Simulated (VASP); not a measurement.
# Ti3WC4 (Pm-3m) in VASP: notebook

Runs on Ti3WC4. Level: PBE. Tasks: relaxation of cell and atoms.

All numbers are computed with VASP 6.6.1; they aren't measurements. Logs are shortened: lines on timing, memory, paths and dates and some standing lists are left out, and cuts for length are marked.

**1. The cell of the first run**

The structure is cubic, space group Pm-3m (No. 221). The conventional cell has a = 4.332 Å, b = 4.332 Å, c = 4.332 Å, α = 90.00°, β = 90.00°, γ = 90.00°. Ti (site symmetry 4/mmm) has 6 C at 2.17 Å within 2.9 Å. Within 2.9 Å of W (site symmetry m-3m) lie 6 C at 2.17 Å. C (site symmetry 4/mmm) has 4 Ti at 2.17 Å and 2 W at 2.17 Å within 2.9 Å. Within 2.9 Å of C (site symmetry m-3m) lie 6 Ti at 2.17 Å.

**2. Relaxation of cell and atoms, PBE**

INCAR reads:

```
SYSTEM = Ti3WC4
PREC = Accurate
ENCUT = 600
EDIFF = 1E-7
ISMEAR = -1
SIGMA = 0.15
LREAL = .False.
LASPH = .True.
NELM = 120
ALGO = Normal
ISIF = 3
LWAVE = .False.
LCHARG = .False.
GGA = PE
IBRION = 2
NSW = 80
EDIFFG = -0.001
GGA_COMPAT = .False.
NELMIN = 4
```

KPOINTS reads:

```
regular mesh
0
Gamma
  10 10 10
  0 0 0
```

POSCAR reads:

```
Ti3WC4
1.0
    4.3320998011      0.0000000000      0.0000000000
    0.0000000000      4.3320998011      0.0000000000
    0.0000000000      0.0000000000      4.3320998011
Ti W C
3 1 4
Direct
    0.5000000000      0.0000000000      0.5000000000
    0.5000000000      0.5000000000      0.0000000000
    0.0000000000      0.5000000000      0.5000000000
    0.0000000000      0.0000000000      0.0000000000
    0.0000000000      0.5000000000      0.0000000000
    0.5000000000      0.5000000000      0.5000000000
    0.0000000000      0.0000000000      0.5000000000
    0.5000000000      0.0000000000      0.0000000000
```

Potentials or basis: VASP PAW PBE potentials, release 64 (Ti_sv, W_sv, C).

The run is started by

```sh
> cat potpaw_PBE.64/Ti_sv/POTCAR potpaw_PBE.64/W_sv/POTCAR potpaw_PBE.64/C/POTCAR > POTCAR
> mpirun -np 1 vasp_std > vasp.out
```

OUTCAR:

```text
SYSTEM = Ti3WC4
   PREC = Accurate
   ENCUT = 600
   EDIFF = 1E-7
   ISMEAR = -1
   LREAL = .False.
   LASPH = .True.
   NELM = 120
   ISIF = 3
   GGA = PE
   IBRION = 2
   NSW = 80
   EDIFFG = -0.001
   NELMIN = 4

 ion  position               nearest neighbor table
   1  0.500  0.000  0.500-   6 2.17   7 2.17   8 2.17   8 2.17   6 2.17   7 2.17   4 3.06   4 3.06
                             4 3.06   4 3.06
   2  0.500  0.500  0.000-   5 2.17   6 2.17   8 2.17   6 2.17   8 2.17   5 2.17   4 3.06   4 3.06
                             4 3.06   4 3.06
   3  0.000  0.500  0.500-   5 2.17   6 2.17   7 2.17   5 2.17   7 2.17   6 2.17   4 3.06   4 3.06
                             4 3.06   4 3.06
   4  0.000  0.000  0.000-   5 2.17   7 2.17   8 2.17   7 2.17   5 2.17   8 2.17   1 3.06   3 3.06
                             1 3.06   2 3.06   3 3.06   2 3.06   3 3.06   1 3.06   2 3.06   3 3.06
   5  0.000  0.500  0.000-   2 2.17   3 2.17   4 2.17   3 2.17   4 2.17   2 2.17
   6  0.500  0.500  0.500-   1 2.17   2 2.17   3 2.17   2 2.17   1 2.17   3 2.17
   7  0.000  0.000  0.500-   1 2.17   3 2.17   4 2.17   4 2.17   3 2.17   1 2.17
   8  0.500  0.000  0.000-   1 2.17   2 2.17   4 2.17   1 2.17   2 2.17   4 2.17

  LATTYP: Found a simple cubic cell.
 ALAT       =     4.3320998011

  Lattice vectors:

 A1 = (   4.3320998011,   0.0000000000,   0.0000000000)
 A2 = (   0.0000000000,   4.3320998011,   0.0000000000)
 A3 = (   0.0000000000,   0.0000000000,   4.3320998011)

Analysis of symmetry for initial positions (statically):
=====================================================================
 Subroutine PRICEL returns:
 Original cell was already a primitive cell.

 Routine SETGRP: Setting up the symmetry group for a
 simple cubic supercell.

 Subroutine GETGRP returns: Found 48 space group operations
 (whereof 48 operations were pure point group operations)
 out of a pool of 48 trial point group operations.

The static configuration has the point symmetry O_h .

Analysis of symmetry for dynamics (positions and initial velocities):
=====================================================================
 Subroutine PRICEL returns:
 Original cell was already a primitive cell.

 Routine SETGRP: Setting up the symmetry group for a
 simple cubic supercell.

 Subroutine GETGRP returns: Found 48 space group operations
 (whereof 48 operations were pure point group operations)
 out of a pool of 48 trial point group operations.

The dynamic configuration has the point symmetry O_h .

 Subroutine INISYM returns: Found 48 space group operations
 (whereof 48 operations are pure point group operations),
 and found     1 'primitive' translations

----------------------------------------------------------------------------------------

                                     Primitive cell

  volume of cell :      81.3009

  direct lattice vectors                    reciprocal lattice vectors
     4.332099801  0.000000000  0.000000000     0.230834941  0.000000000  0.000000000
     0.000000000  4.332099801  0.000000000     0.000000000  0.230834941  0.000000000
     0.000000000  0.000000000  4.332099801     0.000000000  0.000000000  0.230834941

  length of vectors
     4.332099801  4.332099801  4.332099801     0.230834941  0.230834941  0.230834941

  position of ions in fractional coordinates (direct lattice)
     0.500000000  0.000000000  0.500000000
     0.500000000  0.500000000  0.000000000
     0.000000000  0.500000000  0.500000000
     0.000000000  0.000000000  0.000000000
     0.000000000  0.500000000  0.000000000
     0.500000000  0.500000000  0.500000000
     0.000000000  0.000000000  0.500000000
     0.500000000  0.000000000  0.000000000

  ion indices of the primitive-cell ions
   primitive index   ion index
                 1           1
                 2           2
                 3           3
                 4           4
                 5           5
                 6           6
                 7           7
                 8           8

----------------------------------------------------------------------------------------

 KPOINTS: regular mesh

Automatic generation of k-mesh.
 Grid dimensions read from file:
 generate k-points for:   10   10   10

 Generating k-lattice:

  Cartesian coordinates                     Fractional coordinates (reciprocal lattice)
     0.023083494  0.000000000  0.000000000     0.100000000  0.000000000  0.000000000
     0.000000000  0.023083494  0.000000000     0.000000000  0.100000000  0.000000000
     0.000000000  0.000000000  0.023083494     0.000000000  0.000000000  0.100000000

  Length of vectors
     0.023083494  0.023083494  0.023083494

  Shift w.r.t. Gamma in fractional coordinates (k-lattice)
     0.000000000  0.000000000  0.000000000

 Subroutine IBZKPT returns following result:
 ===========================================

 Found     56 irreducible k-points:

 Following reciprocal coordinates:
            Coordinates               Weight
  0.000000  0.000000  0.000000      1.000000
  0.100000  0.000000  0.000000      6.000000
  0.200000  0.000000  0.000000      6.000000
  0.300000  0.000000  0.000000      6.000000
  0.400000  0.000000  0.000000      6.000000
  0.500000  0.000000  0.000000      3.000000
[... 16 lines left out ...]
  0.200000  0.100000  0.100000     24.000000
  0.300000  0.100000  0.100000     24.000000
 [... further k-points ...]
   k-points           NKPTS =     56   k-points in BZ     NKDIM =     56   number of bands    NBANDS=     39
   number of dos      NEDOS =    301   number of ions     NIONS =      8
   total plane-waves  NPLWV =  46656
   dimension x,y,z NGX =    36 NGY =   36 NGZ =   36
   dimension x,y,z NGXF=    72 NGYF=   72 NGZF=   72
   ions per type =               3   1   4
   NGX,Y,Z   is equivalent  to a cutoff of  13.82, 13.82, 13.82 a.u.
   NGXF,Y,Z  is equivalent  to a cutoff of  27.63, 27.63, 27.63 a.u.
 SYSTEM =  Ti3WC4
   PREC   = accura    normal or accurate (medium, high low for compatibility)
   ISTART =      0    job   : 0-new  1-cont  2-samecut
   ICHARG =      2    charge: 1-file 2-atom 10-const
   ISPIN  =      1    spin polarized calculation?
   LNONCOLLINEAR =      F non collinear calculations
   LSORBIT =      F    spin-orbit coupling
   LASPH  =      T    aspherical Exc in radial PAW
   ENCUT  =  600.0 eV  44.10 Ry    6.64 a.u.   8.65  8.65  8.65*2*pi/ulx,y,z
   NELM   =    120;   NELMIN=  4; NELMDL= -5     # of ELM steps
   EDIFF  = 0.1E-06   stopping-criterion for ELM
   LREAL  =      F    real-space projection
   EDIFFG = -.1E-02   stopping-criterion for IOM
   NSW    =     80    number of steps for IOM
   IBRION =      2    ionic relax: 0-MD 1-quasi-New 2-CG
   NFREE  =      1    steps in history (QN), initial steepest desc. (CG)
   ISIF   =      3    stress and relaxation
   ISYM   =      2    0-nonsym 1-usesym 2-fastsym
   POTIM  = 0.5000    time-step for ionic-motion
   TEBEG  =    0.0;   TEEND  =   0.0 temperature during run
   PSTRESS=    0.0 pullay stress
   NELECT =      66.0000    total number of electrons
   NUPDOWN=      -1.0000    fix difference up-down
   EMIN   =  10.00;   EMAX   =-10.00  energy-range for DOS
   EFERMI =   0.00;   METHOD = LEGACY
   ISMEAR =    -1;   SIGMA  =   0.15  broadening in eV -4-tet -1-fermi 0-gaus
   EFERMI_NEDOS =   21; number of points for ismear=-14 and -15
   IALGO  =     38    algorithm
   IMIX   =      4    mixing-type and parameters
     AMIX     =   0.40;   BMIX     =  1.00
     AMIX_MAG =   1.60;   BMIX_MAG =  1.00
  volume/ion in A,a.u.               =      10.16        68.58
  Fermi-wavevector in a.u.,A,eV,Ry     =   1.527183  2.885957 31.732695  2.332287
  Thomas-Fermi vector in A             =   2.635114
   LORBIT       =      0    0 simple, 1 ext, 2 COOP (PROOUT), +10 PAW based schemes
   GGA     = PE    functional components
   LHFCALC =     F    Hartree Fock is set to
   AEXX    =    0.0000 exact exchange contribution
   IVDW    =     0    specifies the selected vdW correction
   LEPSILON=     F    determine dielectric tensor
   LRPA    =     F    only Hartree local field effects (RPA)
 conjugate gradient relaxation of ions
 non-spin polarized calculation
  energy-cutoff  :      600.00
  volume of cell :       81.30
 maximum number of plane-waves:      2800
 NGX is ok and might be reduce to    36
   NGX = 17   NGY = 17   NGZ = 17

--------------------------------------- Ionic step        1  -------------------------------------------

 number of electron      66.0000016 magnetization

 Free energy of the ion-electron system (eV)
  ---------------------------------------------------
  ext. energy  EPLUGINS =         0.00000000
  ---------------------------------------------------
  free energy    TOTEN  =       -78.75996417 eV

  energy without entropy =      -78.58071778  energy(sigma->0) =      -78.67034098

------------------------ aborting loop because EDIFF is reached ----------------------------------------

  FORCE on cell =-STRESS in cart. coord.  units (eV):
  Direction    XX          YY          ZZ          XY          YZ          ZX
  --------------------------------------------------------------------------------------
  -------------------------------------------------------------------------------------
  Total        0.2538150      0.2538150      0.2538150     -0.0000000      0.0000000     -0.0000000
  in kB        5.0018709      5.0018709      5.0018709     -0.0000000      0.0000000     -0.0000000
  external PRESSURE =       5.0018709 kB  Pullay stress =       0.0000000 kB
[... 69 lines left out ...]
  energy  without entropy=      -78.5792880154  energy(sigma->0) =      -78.66944314

--------------------------------------- Ionic step        3  -------------------------------------------

 number of electron      66.0000017 magnetization

 Free energy of the ion-electron system (eV)
  ---------------------------------------------------
  ext. energy  EPLUGINS =         0.00000000
  ---------------------------------------------------
  free energy    TOTEN  =       -78.76018302 eV

  energy without entropy =      -78.58053454  energy(sigma->0) =      -78.67035878

 E-fermi :  10.5660     XC(G=0): -13.0024

 val. band max:       10.5615505818   @ k =   0.5000   0.2000   0.0000
 cond. band min:      10.5732021895   @ k =   0.2000   0.1000   0.1000
 fundamental gap:      0.0116516077
 Fermi energy:        10.5660331772

 k-point     1 :       0.0000    0.0000    0.0000
  band No.  band energies     occupation
      1     -64.5181      2.00000
      2     -46.5250      2.00000
      3     -46.4524      2.00000
      4     -46.4524      2.00000
      5     -28.7410      2.00000
      6     -28.7410      2.00000
[... 997 lines left out ...]
     38      12.6471      0.00000
     39      12.7398      0.00000

 [... further k-points ...]

------------------------ aborting loop because EDIFF is reached ----------------------------------------

  FORCE on cell =-STRESS in cart. coord.  units (eV):
  Direction    XX          YY          ZZ          XY          YZ          ZX
  --------------------------------------------------------------------------------------
  -------------------------------------------------------------------------------------
  Total       -0.0017609     -0.0017609     -0.0017609      0.0000000      0.0000000      0.0000000
  in kB       -0.0346407     -0.0346407     -0.0346407      0.0000000      0.0000000      0.0000000
  external PRESSURE =      -0.0346407 kB  Pullay stress =       0.0000000 kB
[... 23 lines left out ...]
  FREE ENERGIE OF THE ION-ELECTRON SYSTEM (eV)
  ---------------------------------------------------
  free  energy   TOTEN  =       -78.7601830209 eV

  energy  without entropy=      -78.5805345450  energy(sigma->0) =      -78.67035878

 reached required accuracy - stopping structural energy minimisation
```

Run time: 7.1 min. Hardware: 1 thread of AMD EPYC 9755, shared host; peak memory 0.31 GiB.

Results:

| Property | Result |
| --- | --- |
| Free energy | -78.7602 eV |
| Relaxed volume | 10.18 Å³/atom |
| Relaxed cell | a = 4.335 Å, b = 4.335 Å, c = 4.335 Å, α = 90.00°, β = 90.00°, γ = 90.00° |
| Space group after relaxing (to 0.1 Å) | Pm-3m (No. 221) |
| Energy gained by relaxing | 0.0 meV/atom |
| Ionic steps | 3 |
| Pressure after relaxing | 0.0 GPa |
| Band gap on the k mesh | zero (bands 33 and 34 overlap by 3.29 eV) |

The path:
```tsv
step	energy change (eV)	largest force (eV/Å)	pressure (GPa)	volume (Å³)
1	0.0000	0.0000	0.50	81.30
2	0.0004	0.0000	-0.80	81.67
3	-0.0002	0.0000	0.00	81.44
```

Final structure:
```
Ti W C
1.0
     4.33461    0.00000    0.00000
     0.00000    4.33461    0.00000
     0.00000    0.00000    4.33461
Ti W C
3 1 4
Direct
  0.50000 0.00000 0.50000
  0.50000 0.50000 0.00000
  0.00000 0.50000 0.50000
  0.00000 0.00000 0.00000
  0.00000 0.50000 0.00000
  0.50000 0.50000 0.50000
  0.00000 0.00000 0.50000
  0.50000 0.00000 0.00000
```

Caveat: spin-orbit coupling is left out, which moves the levels of the heavy elements.

**3. Relaxation of cell and atoms, PBE**

INCAR reads:

```
SYSTEM = Ti3WC4
ALGO     = Normal         ! electronic algorithm
EDIFF    = 1E-7           ! SCF threshold, eV
EDIFFG   = -0.01          ! ionic threshold
ENCUT    = 600            ! plane-wave cutoff, eV
GGA      = PE             ! functional
GGA_COMPAT= .False.      
IBRION   = 2              ! ionic algorithm
ISIF     = 3              ! what is computed and relaxed
ISMEAR   = 0              ! smearing method
LASPH    = .True.         ! aspherical terms in the spheres
LCHARG   = .False.        ! write CHGCAR
LREAL    = .False.        ! projectors in reciprocal space
LWAVE    = .False.        ! write WAVECAR
NELM     = 120            ! most SCF steps
NELMIN   = 4            
NSW      = 100            ! ionic steps
PREC     = Accurate       ! precision mode
SIGMA    = 0.1            ! smearing width, eV
```

KPOINTS reads:

```
k-points
0
Gamma
  10 10 10
  0 0 0
```

Edit POSCAR of step 2 so:

```diff
@@ -2,5 +2,5 @@
 1.0
-    4.3320998011      0.0000000000      0.0000000000
-    0.0000000000      4.3320998011      0.0000000000
-    0.0000000000      0.0000000000      4.3320998011
+    4.3344588399      0.0000000000      0.0000000000
+    0.0000000000      4.3344588399      0.0000000000
+    0.0000000000      0.0000000000      4.3344588399
 Ti W C
```

Potentials or basis: VASP PAW PBE potentials, release 64 (Ti_sv, W_sv, C).

The run is started by

```sh
> cat potpaw_PBE.64/Ti_sv/POTCAR potpaw_PBE.64/W_sv/POTCAR potpaw_PBE.64/C/POTCAR > POTCAR
> mpirun -np 1 vasp_std > vasp.out
```

Wall time 7.7 min (1 thread of AMD EPYC 9755, shared host); peak memory 0.31 GiB.

Results (log left out):

| Quantity | Value |
| --- | --- |
| Free energy | -78.6836 eV |
| Relaxed volume | 10.17 Å³/atom |
| Relaxed cell | a = 4.334 Å, b = 4.334 Å, c = 4.334 Å, α = 90.00°, β = 90.00°, γ = 90.00° |
| Space group after relaxing (to 0.1 Å) | Pm-3m (No. 221) |
| Energy gained by relaxing | 0.0 meV/atom |
| Ionic steps | 3 |
| Pressure after relaxing | 0.0 GPa |
| Band gap on the k mesh | zero (bands 33 and 34 overlap by 3.29 eV) |

Final structure:
```
Ti W C
1.0
     4.33356    0.00000    0.00000
     0.00000    4.33356    0.00000
     0.00000    0.00000    4.33356
Ti W C
3 1 4
Direct
  0.50000 0.00000 0.50000
  0.50000 0.50000 0.00000
  0.00000 0.50000 0.50000
  0.00000 0.00000 0.00000
  0.00000 0.50000 0.00000
  0.50000 0.50000 0.50000
  0.00000 0.00000 0.50000
  0.50000 0.00000 0.00000
```

Levels at points of the mesh, in eV from the Fermi level:
| k point | band 28 | band 29 | band 30 | band 31 | band 32 | band 33 | band 34 | band 35 | band 36 | band 37 |
| --- | --- | --- | --- | --- | --- | --- | --- | --- | --- | --- |
| (0.00, 0.00, 0.00) | -1.11 | -1.11 | -0.89 | -0.89 | -0.89 | -0.35 | -0.35 | -0.35 | 0.71 | 0.74 |
| (0.50, 0.00, 0.00) | -3.48 | -2.74 | -1.44 | -1.44 | -1.43 | -1.43 | -1.27 | 1.11 | 1.58 | 1.90 |
| (0.50, 0.50, 0.00) | -3.71 | -3.42 | -3.26 | -3.22 | -3.22 | 1.03 | 1.03 | 1.37 | 1.54 | 2.31 |
| (0.50, 0.50, 0.50) | -3.74 | -3.74 | -3.69 | -3.69 | -3.69 | 2.02 | 2.02 | 2.02 | 2.19 | 2.19 |

Caveat: spin-orbit coupling is left out, which moves the levels of the heavy elements.

The gap in the log of VASP goes by the Fermi energy; the results here count the filled bands.